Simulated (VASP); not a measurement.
# H2CClF: interstitial H from one void to a neighbouring one, part 4 of 5

How hard is this move in H2CClF: interstitial H from one void to a neighbouring one? Both ends are relaxed first, then a band of images between them. The start is a cell from a database of measured crystal structures.

VASP 6.6.1, plane waves and PAW; the level of theory is named at each step.

So far. Step 3 (Relax the host again, on a new basis): The start already met the threshold, so nothing moved. Step 4 (Relax the start): The run ended after 48 ionic steps, 0.481 eV below its first step, once the forces on the free atoms met EDIFFG = -0.05.

**5. Relax the end**

Level of this step: LDA, spin-polarised, with small moments to start from; plane waves and PAW (Cl, F, C, H) (VASP).

The end state is relaxed in the same way, so that both ends share their errors.

Input file INCAR:

```
SYSTEM = H9C4Cl4F4
PREC = Normal
ENCUT = 400
EDIFF = 1E-05
NELM = 120
ISMEAR = 0
SIGMA = 0.05
LREAL = Auto
ALGO = Fast
GGA = CA
NBANDS = 74
ISPIN = 2
MAGMOM = 0 0.6 0.6 0 0 0 0 0 0 0 0 0 0 0 0 0 0 0 0 0 0.6
LORBIT = 11
LWAVE = .FALSE.
LCHARG = .FALSE.
NCORE = 3
LASPH = .TRUE.
IBRION = 2
NSW = 60
ISIF = 2
EDIFFG = -0.05
POTIM = 0.4
MAXMIX = 40
ISYM = 0
```

Input file POSCAR:

```
H9C4Cl4F4
1.0
    4.7437761552      3.8769136772     -0.0547400515
   -4.7437761552      3.8769136772      0.0547400515
   -2.0688444993      0.0000000000      6.1560845606
Cl F C H
4 4 4 9
Direct
    0.6643475031      0.8370010764      0.6257252213
    0.1677929709      0.3364441691      0.6219205846
    0.0872964322      0.9193401806      0.3717500147
    0.5842155606      0.4199840459      0.3735069066
    0.5946907070      0.8469154868      0.9906082182
    0.0939077457      0.3471794144      0.9979319537
    0.5940011827      0.3409727586      0.0007019019
    0.1018162996      0.8450775060      0.0025377279
    0.6476782921      0.9958139940      0.8100775426
    0.1486465491      0.4938702810      0.8082735953
    0.2455701818      0.9010698104      0.1840992760
    0.7437735967      0.3975903292      0.1867961571
    0.5063947004      0.0945212075      0.7328989748
    0.0090839658      0.5986437228      0.7340441053
    0.3449933647      0.7547647145      0.2650018979
    0.8504525795      0.2532489919      0.2677466429
    0.8133284497      0.0970086755      0.8547518279
    0.3125099151      0.5988855826      0.8496378649
    0.3472142778      0.0587768367      0.1502222825
    0.8459520267      0.5575070773      0.1400466649
    0.2571655839      0.2559783653      0.3300920672
```

Input file KPOINTS:

```
Automatic mesh
0
Gamma
2 2 2
0 0 0
```

Potentials, in the order of the species: Cl, F, C and H (LDA family, release 64).

Run with:

```
$ mpirun -np 3 vasp_std
```

Log:

```text
[... set-up lines as in an earlier step ...]
 entering main loop
       N       E                     dE             d eps       ncg     rms          rms(c)
DAV:   1     0.359960460053E+03    0.35996E+03   -0.33228E+04  2368   0.801E+02
DAV:   2    -0.758420384730E+02   -0.43580E+03   -0.41802E+03  2912   0.215E+02
DAV:   3    -0.103649495971E+03   -0.27807E+02   -0.27526E+02  2904   0.541E+01
DAV:   4    -0.103944296157E+03   -0.29480E+00   -0.29452E+00  2832   0.635E+00
DAV:   5    -0.103948291818E+03   -0.39957E-02   -0.39951E-02  2936   0.699E-01    0.257E+01
RMM:   6    -0.996981277622E+02    0.42502E+01   -0.34684E+00  2368   0.540E+00    0.131E+01
RMM:   7    -0.986872180922E+02    0.10109E+01   -0.14792E+00  2368   0.364E+00    0.564E+00
RMM:   8    -0.986232261276E+02    0.63992E-01   -0.20339E-01  2368   0.145E+00    0.231E+00
RMM:   9    -0.986212654157E+02    0.19607E-02   -0.29131E-02  2368   0.552E-01    0.708E-01
RMM:  10    -0.986186525034E+02    0.26129E-02   -0.62345E-03  2368   0.259E-01    0.268E-01
RMM:  11    -0.986188498675E+02   -0.19736E-03   -0.13420E-03  2368   0.131E-01    0.102E-01
RMM:  12    -0.986188215024E+02    0.28365E-04   -0.17700E-04  2368   0.507E-02    0.466E-02
RMM:  13    -0.986188250993E+02   -0.35969E-05   -0.43739E-05  2273   0.222E-02
   1 F= -.98618825E+02 E0= -.98618825E+02  d E =-.986188E+02  mag=     0.9999
 curvature:   0.00 expect dE= 0.000E+00 dE for cont linesearch  0.000E+00
 trial: gam= 0.00000 g(F)=  0.976E+00 g(S)=  0.000E+00 ort = 0.000E+00 (trialstep = 0.100E+01)
 search vector abs. value=  0.976E+00
 bond charge predicted
       N       E                     dE             d eps       ncg     rms          rms(c)
DAV:   1    -0.981422854893E+02    0.47654E+00   -0.79625E+01  2384   0.317E+01    0.322E+00
RMM:   2    -0.982916754226E+02   -0.14939E+00   -0.20087E+00  2368   0.508E+00    0.159E+00
RMM:   3    -0.982803595207E+02    0.11316E-01   -0.14604E-01  2368   0.155E+00    0.838E-01
RMM:   4    -0.982757868320E+02    0.45727E-02   -0.24875E-02  2368   0.595E-01    0.367E-01
RMM:   5    -0.982759836538E+02   -0.19682E-03   -0.32509E-03  2368   0.223E-01    0.142E-01
RMM:   6    -0.982759509432E+02    0.32711E-04   -0.64037E-04  2368   0.949E-02    0.728E-02
RMM:   7    -0.982759434509E+02    0.74923E-05   -0.11999E-04  2368   0.401E-02    0.217E-02
RMM:   8    -0.982759450375E+02   -0.15866E-05   -0.30193E-05  1946   0.191E-02
   2 F= -.98275945E+02 E0= -.98275945E+02  d E =0.342880E+00  mag=     1.0000
[... from here on, the cycles between the ionic steps are left out ...]
   3 F= -.98784886E+02 E0= -.98784886E+02  d E =-.166061E+00  mag=     1.0000
   4 F= -.98839934E+02 E0= -.98839934E+02  d E =-.550476E-01  mag=     1.0000
   5 F= -.98841894E+02 E0= -.98841894E+02  d E =-.570073E-01  mag=     1.0000
   6 F= -.98883728E+02 E0= -.98883728E+02  d E =-.418343E-01  mag=     1.0000
   7 F= -.98888200E+02 E0= -.98888200E+02  d E =-.463068E-01  mag=     1.0000
   8 F= -.98915156E+02 E0= -.98915156E+02  d E =-.269561E-01  mag=     1.0000
   9 F= -.98922057E+02 E0= -.98922057E+02  d E =-.338567E-01  mag=     1.0000
  10 F= -.98940550E+02 E0= -.98940550E+02  d E =-.184925E-01  mag=     1.0000
  11 F= -.98951344E+02 E0= -.98951344E+02  d E =-.292868E-01  mag=     1.0000
  12 F= -.98960893E+02 E0= -.98960893E+02  d E =-.954893E-02  mag=     1.0000
  13 F= -.98970221E+02 E0= -.98970221E+02  d E =-.188766E-01  mag=     1.0000
  14 F= -.98967207E+02 E0= -.98967207E+02  d E =-.158633E-01  mag=     1.0000
  15 F= -.98972458E+02 E0= -.98972458E+02  d E =-.211139E-01  mag=     1.0000
  16 F= -.98986075E+02 E0= -.98986075E+02  d E =-.136175E-01  mag=     1.0000
  17 F= -.98997105E+02 E0= -.98997105E+02  d E =-.246476E-01  mag=     1.0000
  18 F= -.99004988E+02 E0= -.99004988E+02  d E =-.788231E-02  mag=     1.0000
  19 F= -.99005199E+02 E0= -.99005199E+02  d E =-.809309E-02  mag=     1.0000
  20 F= -.99010135E+02 E0= -.99010135E+02  d E =-.493617E-02  mag=     1.0000
  21 F= -.99011604E+02 E0= -.99011604E+02  d E =-.640579E-02  mag=     1.0000
  22 F= -.99014112E+02 E0= -.99014112E+02  d E =-.250734E-02  mag=     1.0000
  23 F= -.99014557E+02 E0= -.99014557E+02  d E =-.295312E-02  mag=     1.0000
  24 F= -.99016612E+02 E0= -.99016612E+02  d E =-.205432E-02  mag=     1.0000
  25 F= -.99016902E+02 E0= -.99016902E+02  d E =-.234420E-02  mag=     1.0000
  26 F= -.99018454E+02 E0= -.99018454E+02  d E =-.155200E-02  mag=     1.0000
  27 F= -.99019253E+02 E0= -.99019253E+02  d E =-.235180E-02  mag=     1.0000
  28 F= -.99019655E+02 E0= -.99019655E+02  d E =-.275292E-02  mag=     1.0000
  29 F= -.99019700E+02 E0= -.99019700E+02  d E =-.279799E-02  mag=     1.0000
  30 F= -.99020421E+02 E0= -.99020421E+02  d E =-.721192E-03  mag=     1.0000
  31 F= -.99022328E+02 E0= -.99022328E+02  d E =-.262868E-02  mag=     1.0000
  32 F= -.99024772E+02 E0= -.99024772E+02  d E =-.507247E-02  mag=     1.0000
  33 F= -.99027224E+02 E0= -.99027224E+02  d E =-.245168E-02  mag=     1.0000
  34 F= -.99028450E+02 E0= -.99028450E+02  d E =-.367779E-02  mag=     1.0000
  35 F= -.99030894E+02 E0= -.99030894E+02  d E =-.612198E-02  mag=     1.0000
  36 F= -.99030243E+02 E0= -.99030243E+02  d E =-.547113E-02  mag=     1.0000
  37 F= -.99031901E+02 E0= -.99031901E+02  d E =-.165775E-02  mag=     1.0000
  38 F= -.99032977E+02 E0= -.99032977E+02  d E =-.273334E-02  mag=     1.0000
  39 F= -.99034301E+02 E0= -.99034301E+02  d E =-.132479E-02  mag=     1.0000
  40 F= -.99035766E+02 E0= -.99035766E+02  d E =-.278945E-02  mag=     1.0000
  41 F= -.99035784E+02 E0= -.99035784E+02  d E =-.280791E-02  mag=     1.0000
  42 F= -.99036652E+02 E0= -.99036652E+02  d E =-.867094E-03  mag=     1.0000
  43 F= -.99036828E+02 E0= -.99036828E+02  d E =-.104315E-02  mag=     1.0000
 curvature:  -1.88 expect dE=-0.274E-02 dE for cont linesearch -0.987E-05
 trial: gam= 0.64186 g(F)=  0.146E-02 g(S)=  0.000E+00 ort =-0.236E-03 (trialstep = 0.584E+00)
 search vector abs. value=  0.553E-02
 bond charge predicted
       N       E                     dE             d eps       ncg     rms          rms(c)
DAV:   1    -0.990369157454E+02   -0.92819E-04   -0.16897E-01  2372   0.151E+00    0.138E-01
RMM:   2    -0.990376055867E+02   -0.68984E-03   -0.69717E-03  2368   0.275E-01    0.801E-02
RMM:   3    -0.990376241738E+02   -0.18587E-04   -0.59833E-04  2368   0.933E-02    0.783E-02
RMM:   4    -0.990374174696E+02    0.20670E-03   -0.11830E-04  2308   0.329E-02    0.313E-02
RMM:   5    -0.990373966450E+02    0.20825E-04   -0.60624E-05  2090   0.191E-02    0.203E-02
RMM:   6    -0.990373952566E+02    0.13884E-05   -0.18512E-05  1831   0.116E-02
  44 F= -.99037395E+02 E0= -.99037395E+02  d E =-.567609E-03  mag=     1.0000
 trial-energy change:   -0.000568  1 .order   -0.000551   -0.000761   -0.000341
 step:   1.0581(harm=  1.0581)  dis= 0.00514  next Energy=   -99.037517 (dE=-0.690E-03)
 reached required accuracy - stopping structural energy minimisation
```

Wall time 12 min (3 MPI ranks of Intel Xeon Platinum 8488C (Sapphire Rapids), shared host); peak memory 0.46 GiB; 36 min of CPU time.

OUTCAR, selected parts (step 5):

```text
   NELECT =      81.0000    total number of electrons

 E-fermi :   1.8156

 spin component 1
 k-point     1 :       0.0000    0.0000    0.0000
  band No.  band energies     occupation
    ...
     37      -1.6993      1.00000
     38      -1.0298      1.00000
     39      -0.8132      1.00000
     40      -0.6679      1.00000
     41       1.2371      1.00000
     42       5.3670      0.00000
     43       5.7978      0.00000
     44       5.9736      0.00000
     45       6.1422      0.00000
     46       6.3906      0.00000
    ...

 k-point     2 :       0.5000    0.0000   -0.0000
  band No.  band energies     occupation
    ...
     37      -1.3376      1.00000
     38      -1.2212      1.00000
     39      -1.0738      1.00000
     40      -0.9548      1.00000
     41       1.2980      1.00000
     42       5.3627      0.00000
     43       5.5344      0.00000
     44       5.8819      0.00000
     45       6.1244      0.00000
     46       6.5780      0.00000
    ...

  Total       -4.7757861     -3.9170690     -3.5874696     -0.1625341      0.1920584     -0.3365441
  in kB      -33.9232938    -27.8236672    -25.4824612     -1.1545099      1.3642267     -2.3905354
  external PRESSURE =     -29.0764741 kB  Pullay stress =       0.0000000 kB

 POSITION                                       TOTAL-FORCE (eV/Angst)
 -----------------------------------------------------------------------------------
     -2.13534      5.82261      3.83081        -0.025932      0.011563      0.011393
     -2.08326      2.13599      3.77192        -0.005676      0.014412     -0.005119
     -4.65510      3.67100      2.25431        -0.016024      0.010962     -0.021468
      0.11883      4.13237      2.38024        -0.026590     -0.011347      0.026872
     -3.27478      5.59293      6.11581        -0.002915     -0.003037     -0.003815
     -3.21732      1.61337      6.04216         0.023446     -0.004686      0.010597
      1.14348      3.60654      0.09415         0.008905     -0.035526     -0.032959
     -5.57419      3.74259      6.12812        -0.007937      0.016957     -0.014238
     -3.35784      6.36510      4.97514         0.005453     -0.010038     -0.018437
     -3.34501      2.49254      4.98774         0.012594     -0.003985     -0.004730
     -3.44552      4.37697      1.19285         0.000108     -0.004041      0.012788
      1.32128      4.47273      1.15099        -0.009438      0.000288     -0.002644
      0.39178      2.34297      4.46448         0.001429     -0.002754      0.002834
     -4.32274      2.33378      4.50555        -0.024682     -0.007896      0.001360
     -2.45174      4.20851      1.64164         0.003988     -0.023189     -0.000130
      2.32085      4.31178      1.58699         0.029767     -0.005212      0.018226
      1.60214      3.53613      5.18420        -0.009938     -0.020657      0.000829
     -3.18382      3.51859      5.35126         0.008154      0.020666      0.008538
      1.05057      1.56524      0.99904         0.013397      0.020317      0.006871
      1.16360      5.50288      0.79456        -0.008853      0.028920     -0.004796
     -0.87944      1.85024      2.21070         0.030744      0.008285      0.008027
 -----------------------------------------------------------------------------------
    total drift:                               -0.011990      0.004590      0.001141

  FREE ENERGIE OF THE ION-ELECTRON SYSTEM (eV)
  ---------------------------------------------------
  free  energy   TOTEN  =       -99.0373952566 eV

  energy  without entropy=      -99.0373952566  energy(sigma->0) =      -99.03739526

 magnetization (x)
# of ion       s       p       d       tot
------------------------------------------
    1       -0.000   0.000   0.000   0.000
    2        0.023  -0.005   0.000   0.018
    3        0.004   0.057   0.000   0.061
    4        0.004   0.032   0.000   0.036
    5        0.000   0.000   0.000   0.000
    6        0.002   0.018   0.000   0.020
    7        0.000   0.002   0.000   0.002
    8        0.000   0.001   0.000   0.001
    9        0.000   0.000   0.000   0.000
   10        0.010   0.057   0.000   0.068
   11        0.001   0.000   0.000   0.001
   12        0.001   0.002   0.000   0.003
   13        0.000   0.000   0.000   0.000
   14       -0.000   0.001   0.000   0.000
   15       -0.000   0.000   0.000  -0.000
   16        0.000   0.000   0.000   0.001
   17        0.000   0.000   0.000   0.000
   18        0.000   0.001   0.000   0.001
   19        0.000   0.000   0.000   0.000
   20        0.001   0.000   0.000   0.001
   21        0.303   0.001   0.000   0.304
--------------------------------------------------
tot          0.350   0.168   0.000   0.518

[... 6 parts as in an earlier step ...]

[... 14 further parts left out ...]
```

Relaxation path (22 of 44):

| step | energy less that of the first step (eV) | largest force (eV/Å) |
| --- | --- | --- |
| 1 | 0.0000 | 3.0105 |
| 3 | -0.1661 | 0.7842 |
| 5 | -0.2231 | 0.5691 |
| 7 | -0.2694 | 0.8969 |
| 9 | -0.3032 | 0.4475 |
| 11 | -0.3325 | 0.7821 |
| 13 | -0.3514 | 0.4191 |
| 15 | -0.3536 | 0.5123 |
| 17 | -0.3783 | 0.4650 |
| 19 | -0.3864 | 0.2428 |
| 21 | -0.3928 | 0.1721 |
| 24 | -0.3978 | 0.0678 |
| 26 | -0.3996 | 0.0766 |
| 28 | -0.4008 | 0.2265 |
| 30 | -0.4016 | 0.1543 |
| 32 | -0.4059 | 0.1884 |
| 34 | -0.4096 | 0.1055 |
| 36 | -0.4114 | 0.1978 |
| 38 | -0.4142 | 0.1682 |
| 40 | -0.4169 | 0.1488 |
| 42 | -0.4178 | 0.0766 |
| 44 | -0.4186 | 0.0493 |

The atoms that moved most (Å):

| atom | dx | dy | dz | length |
| --- | --- | --- | --- | --- |
| H21 | -0.202 | -0.139 | 0.179 | 0.304 |
| Cl4 | 0.112 | 0.239 | 0.090 | 0.279 |
| Cl3 | 0.061 | -0.232 | -0.080 | 0.252 |
| Cl2 | 0.003 | 0.181 | -0.066 | 0.193 |
| F6 | 0.049 | -0.097 | -0.115 | 0.158 |
| H18 | -0.068 | -0.015 | 0.105 | 0.126 |
| F7 | -0.055 | -0.018 | 0.104 | 0.119 |
| H20 | 0.085 | 0.062 | -0.052 | 0.117 |

Final coordinates:

```xyz
21
Lattice="4.7438 3.8769 -0.0547 -4.7438 3.8769 0.0547 -2.0688 0.0000 6.1561" Properties=species:S:1:pos:R:3 pbc="T T T"
Cl   -2.1353    5.8226    3.8308
Cl   -2.0833    2.1360    3.7719
Cl   -4.6551    3.6710    2.2543
Cl    0.1188    4.1324    2.3802
F    -3.2748    5.5929    6.1158
F    -3.2173    1.6134    6.0422
F     1.1435    3.6065    0.0941
F    -3.5053    3.7426   -0.0280
C    -3.3578    6.3651    4.9751
C    -3.3450    2.4925    4.9877
C    -3.4455    4.3770    1.1928
C     1.3213    4.4727    1.1510
H     0.3918    2.3430    4.4645
H    -4.3227    2.3338    4.5055
H    -2.4517    4.2085    1.6416
H     2.3208    4.3118    1.5870
H     1.6021    3.5361    5.1842
H    -3.1838    3.5186    5.3513
H     1.0506    1.5652    0.9990
H     1.1636    5.5029    0.7946
H    -0.8794    1.8502    2.2107
```

Numbers from this step:

- electronic cycles: 304
- free energy (TOTEN): -99.0374 eV
- Fermi energy: 1.816 eV
- gap on the k-mesh: 1.211 eV
- least direct gap on the k-mesh: 1.615 eV

Spin moment in the PAW sphere by atom:

| atom | spin moment in the PAW sphere (μB) |
| --- | --- |
| Cl1 | 0.000 |
| Cl2 | 0.018 |
| Cl3 | 0.061 |
| Cl4 | 0.036 |
| F5 | 0.000 |
| F6 | 0.020 |
| F7 | 0.002 |
| F8 | 0.001 |
| C9 | 0.000 |
| C10 | 0.068 |
| C11 | 0.001 |
| C12 | 0.003 |
| H13 | 0.000 |
| H14 | 0.000 |
| H15 | 0.000 |
| H16 | 0.001 |
| H17 | 0.000 |
| H18 | 0.001 |
| H19 | 0.000 |
| H20 | 0.001 |
| H21 | 0.304 |

The run ended after 44 ionic steps, 0.419 eV below its first step, once the forces on the free atoms met EDIFFG = -0.05.

[end of part 4 of 5]

[Lines on the potential files, build, host, timing and source positions are cut from VASP's logs without a mark.]

[Logs are printed without paths, hosts, clocks, repeated set-up lines and the standing remarks that a program may print on its own settings, such as how far it seeks lower states.]

[Hosts, paths, dates, database ids (printed as entryN), source tags and the programs' standing remarks are cut or masked in the printed files.]

[Runs that stopped without an error message from VASP are left out.]
